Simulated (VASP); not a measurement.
# CoPd3 (Pm-3m) in VASP: notebook, part 2 of 2

VASP 6.6.1.

## (3) Single point, PBEsol, collinear spin, typed start

Input file INCAR:

```
SYSTEM = CoPd3
  PREC = Accurate
  ENCUT = 520
  EDIFF = 1E-6
  ISMEAR = -1
  SIGMA = 0.1
  LREAL = .FALSE.
  LASPH = .TRUE.
  NELM = 150
  ALGO = Normal
  ISIF = 2
  LWAVE = .FALSE.
  LCHARG = .FALSE.
  ISPIN = 2
  MAGMOM = 2.5 0 0 0
  LORBIT = 11
  LMAXMIX = 4
  GGA = PS
  NBANDS = 32
```

Input file KPOINTS:

```
Automatic mesh
0
G
  6 6 6
  0 0 0
```

Input file POSCAR:

```
CoPd3
1.0
    3.8503750000      0.0000000000      0.0000000000
    0.0000000000      3.8503750000      0.0000000000
    0.0000000000      0.0000000000      3.8503750000
Co Pd
1 3
Direct
    0.0000000000      0.0000000000      0.0000000000
    0.0000000000      0.5000000000      0.5000000000
    0.5000000000      0.0000000000      0.5000000000
    0.5000000000      0.5000000000      0.0000000000
```

Potentials or basis: VASP PAW PBE potentials, release 64 (Co, Pd).

Command:

```bash
cat potpaw_PBE.64/Co/POTCAR potpaw_PBE.64/Pd/POTCAR > POTCAR
mpirun -np 1 vasp_std > vasp.out
```

OUTCAR:

```text
SYSTEM = CoPd3
   PREC = Accurate
   ENCUT = 520
   EDIFF = 1E-6
   ISMEAR = -1
   LREAL = .FALSE.
   LASPH = .TRUE.
   NELM = 150
   ISIF = 2
   ISPIN = 2
   LORBIT = 11
   GGA = PS

 ion  position               nearest neighbor table
   1  0.000  0.000  0.000-   2 2.72   3 2.72   4 2.72   2 2.72   3 2.72   2 2.72   4 2.72   2 2.72
                             3 2.72   4 2.72   3 2.72   4 2.72
   2  0.000  0.500  0.500-   1 2.72   3 2.72   4 2.72   1 2.72   4 2.72   1 2.72   3 2.72   1 2.72
                             3 2.72   4 2.72   4 2.72   3 2.72
   3  0.500  0.000  0.500-   1 2.72   2 2.72   4 2.72   1 2.72   4 2.72   2 2.72   4 2.72   4 2.72
                             1 2.72   2 2.72   1 2.72   2 2.72
   4  0.500  0.500  0.000-   1 2.72   2 2.72   3 2.72   2 2.72   3 2.72   1 2.72   3 2.72   3 2.72
                             1 2.72   2 2.72   2 2.72   1 2.72

  LATTYP: Found a simple cubic cell.
 ALAT       =     3.8503750000

  Lattice vectors:

 A1 = (   3.8503750000,   0.0000000000,   0.0000000000)
 A2 = (   0.0000000000,   3.8503750000,   0.0000000000)
 A3 = (   0.0000000000,   0.0000000000,   3.8503750000)

Analysis of symmetry for initial positions (statically):
=====================================================================
 Subroutine PRICEL returns:
 Original cell was already a primitive cell.

 Routine SETGRP: Setting up the symmetry group for a
 simple cubic supercell.

 Subroutine GETGRP returns: Found 48 space group operations
 (whereof 48 operations were pure point group operations)
 out of a pool of 48 trial point group operations.

The static configuration has the point symmetry O_h .

Analysis of symmetry for dynamics (positions and initial velocities):
=====================================================================
 Subroutine PRICEL returns:
 Original cell was already a primitive cell.

 Routine SETGRP: Setting up the symmetry group for a
 simple cubic supercell.

 Subroutine GETGRP returns: Found 48 space group operations
 (whereof 48 operations were pure point group operations)
 out of a pool of 48 trial point group operations.

The dynamic configuration has the point symmetry O_h .

Analysis of structural, dynamic, and magnetic symmetry:
=====================================================================
 Subroutine PRICEL returns:
 Original cell was already a primitive cell.

 Routine SETGRP: Setting up the symmetry group for a
 simple cubic supercell.

 Subroutine GETGRP returns: Found 48 space group operations
 (whereof 48 operations were pure point group operations)
 out of a pool of 48 trial point group operations.

The overall configuration has the point symmetry O_h .

 Subroutine INISYM returns: Found 48 space group operations
 (whereof 48 operations are pure point group operations),
 and found     1 'primitive' translations

----------------------------------------------------------------------------------------

                                     Primitive cell

  volume of cell :      57.0833

  direct lattice vectors                    reciprocal lattice vectors
     3.850375000  0.000000000  0.000000000     0.259714963  0.000000000  0.000000000
     0.000000000  3.850375000  0.000000000     0.000000000  0.259714963  0.000000000
     0.000000000  0.000000000  3.850375000     0.000000000  0.000000000  0.259714963

  length of vectors
[... 83 lines left out ...]
   EDIFFG = 0.1E-04   stopping-criterion for IOM
   NSW    =      0    number of steps for IOM
   IBRION =     -1    ionic relax: 0-MD 1-quasi-New 2-CG
   NFREE  =      0    steps in history (QN), initial steepest desc. (CG)
   ISIF   =      2    stress and relaxation
   ISYM   =      2    0-nonsym 1-usesym 2-fastsym
   POTIM  = 0.5000    time-step for ionic-motion
   TEBEG  =    0.0;   TEEND  =   0.0 temperature during run
   PSTRESS=    0.0 pullay stress
   NELECT =      39.0000    total number of electrons
   NUPDOWN=      -1.0000    fix difference up-down
   EMIN   =  10.00;   EMAX   =-10.00  energy-range for DOS
   EFERMI =   0.00;   METHOD = LEGACY
   ISMEAR =    -1;   SIGMA  =   0.10  broadening in eV -4-tet -1-fermi 0-gaus
   EFERMI_NEDOS =   21; number of points for ismear=-14 and -15
   IALGO  =     38    algorithm
   IMIX   =      4    mixing-type and parameters
     AMIX     =   0.40;   BMIX     =  1.00
     AMIX_MAG =   1.60;   BMIX_MAG =  1.00
  volume/ion in A,a.u.               =      14.27        96.30
  Fermi-wavevector in a.u.,A,eV,Ry     =   1.441872  2.724743 28.286438  2.078995
  Thomas-Fermi vector in A             =   2.560455
   LORBIT       =     11    0 simple, 1 ext, 2 COOP (PROOUT), +10 PAW based schemes
   GGA     = PS    functional components
   LHFCALC =     F    Hartree Fock is set to
   AEXX    =    0.0000 exact exchange contribution
   IVDW    =     0    specifies the selected vdW correction
   LEPSILON=     F    determine dielectric tensor
   LRPA    =     F    only Hartree local field effects (RPA)
 spin polarized calculation
  energy-cutoff  :      520.00
  volume of cell :       57.08
 maximum number of plane-waves:      1568
 NGX is ok and might be reduce to    30
   NGX = 15   NGY = 15   NGZ = 15

 number of electron      39.0000015 magnetization       2.7812207

 Free energy of the ion-electron system (eV)
  ---------------------------------------------------
  ext. energy  EPLUGINS =         0.00000000
  ---------------------------------------------------
  free energy    TOTEN  =       -25.42933361 eV

  energy without entropy =      -25.20730458  energy(sigma->0) =      -25.31831909

 E-fermi :   9.4904     XC(G=0): -13.2050

 val. band max:        9.4622101790   @ k =   0.5000   0.5000   0.5000
 cond. band min:       9.4963833020   @ k =   0.5000   0.3333   0.1667
 fundamental gap:      0.0341731230
 Fermi energy:         9.4904159561

 spin component 1

 k-point     1 :       0.0000    0.0000    0.0000
  band No.  band energies     occupation
      1       1.7974      1.00000
      2       3.5736      1.00000
      3       4.2064      1.00000
      4       4.2064      1.00000
      5       4.2804      1.00000
      6       4.2804      1.00000
[... 669 lines left out ...]
     30      26.5317      0.00000
     31      26.5317      0.00000
 Fermi energy:         9.4904159561

 spin component 2

 k-point     1 :       0.0000    0.0000    0.0000
  band No.  band energies     occupation
      1       1.8413      1.00000
      2       3.6984      1.00000
      3       4.5363      1.00000
      4       4.5363      1.00000
      5       4.5814      1.00000
      6       4.5814      1.00000
[... 669 lines left out ...]
     30      26.4730      0.00000
     31      26.4730      0.00000
 [bands above 31 left out]

------------------------ aborting loop because EDIFF is reached ----------------------------------------

  FORCE on cell =-STRESS in cart. coord.  units (eV):
  Direction    XX          YY          ZZ          XY          YZ          ZX
  --------------------------------------------------------------------------------------
  -------------------------------------------------------------------------------------
  Total       -2.5884099     -2.5884099     -2.5884099      0.0000000      0.0000000     -0.0000000
  in kB      -72.6498210    -72.6498210    -72.6498210      0.0000000      0.0000000     -0.0000000
  external PRESSURE =     -72.6498210 kB  Pullay stress =       0.0000000 kB

 VOLUME and BASIS-vectors are now :
 -----------------------------------------------------------------------------
  energy-cutoff  :      520.00
  volume of cell :       57.08
      direct lattice vectors                 reciprocal lattice vectors
     3.850375000  0.000000000  0.000000000     0.259714963  0.000000000  0.000000000
     0.000000000  3.850375000  0.000000000     0.000000000  0.259714963  0.000000000
     0.000000000  0.000000000  3.850375000     0.000000000  0.000000000  0.259714963

 POSITION                                       TOTAL-FORCE (eV/Angst)
 -----------------------------------------------------------------------------------
      0.00000      0.00000      0.00000         0.000000      0.000000      0.000000
      0.00000      1.92519      1.92519         0.000000      0.000000      0.000000
      1.92519      0.00000      1.92519         0.000000      0.000000      0.000000
      1.92519      1.92519      0.00000         0.000000      0.000000      0.000000
 -----------------------------------------------------------------------------------
    total drift:                                0.000000      0.000000     -0.000000

  FREE ENERGIE OF THE ION-ELECTRON SYSTEM (eV)
  ---------------------------------------------------
  free  energy   TOTEN  =       -25.4293336116 eV

  energy  without entropy=      -25.2073045764  energy(sigma->0) =      -25.31831909

 total charge

# of ion       s       p       d       tot
------------------------------------------
    1        0.400   0.356   7.138   7.894
    2        0.498   0.507   8.468   9.473
    3        0.498   0.507   8.468   9.473
    4        0.498   0.507   8.468   9.473
--------------------------------------------------
tot          1.896   1.877  32.542  36.314

 magnetization (x)

# of ion       s       p       d       tot
------------------------------------------
    1        0.002   0.003   1.995   2.001
    2       -0.012  -0.030   0.305   0.263
    3       -0.012  -0.030   0.305   0.263
    4       -0.012  -0.030   0.305   0.263
--------------------------------------------------
tot         -0.033  -0.088   2.910   2.789
```

OSZICAR:

```text
N       E                     dE             d eps       ncg     rms          rms(c)
DAV:   1     0.269192977003E+03    0.26919E+03   -0.17865E+04  2560   0.129E+03
DAV:   2    -0.179802151271E+02   -0.28717E+03   -0.26681E+03  2640   0.305E+02
[... 10 lines left out ...]
DAV:  13    -0.254321155076E+02   -0.47934E-03   -0.44632E-03  2840   0.524E-01    0.941E-01
DAV:  14    -0.254292926002E+02    0.28229E-02   -0.50194E-03  3080   0.106E+00    0.965E-02
DAV:  15    -0.254293329292E+02   -0.40329E-04   -0.17918E-04  3256   0.112E-01    0.484E-02
DAV:  16    -0.254293346420E+02   -0.17128E-05   -0.96848E-06  3560   0.420E-02    0.333E-02
DAV:  17    -0.254293365723E+02   -0.19302E-05   -0.13675E-05  3128   0.455E-02    0.283E-02
DAV:  18    -0.254293337620E+02    0.28103E-05   -0.50180E-06  1936   0.336E-02    0.643E-03
DAV:  19    -0.254293336116E+02    0.15040E-06   -0.52536E-07  1536   0.126E-02
   1 F= -.25429334E+02 E0= -.25318319E+02  d E =-.222029E+00  mag=     2.7812
```

It took 62 s on 1 thread of Intel Xeon Platinum 8488C (Sapphire Rapids), shared host; peak memory 0.22 GiB.

What came out:

| Property | Result |
| --- | --- |
| Free energy | -25.4293 eV |
| Pressure | -7.3 GPa |
| Band gap on the k mesh | none (metal or under the smearing width) |
| Net moment | 2.78 μB per cell |
| Site moments | Co +2.00; Pd +0.26 μB |
| Valence electrons inside the program's atomic spheres | Co 7.89; Pd 9.47 |

Caveat: the PAW data sets were made with another functional, which shifts forces and pressure a little.
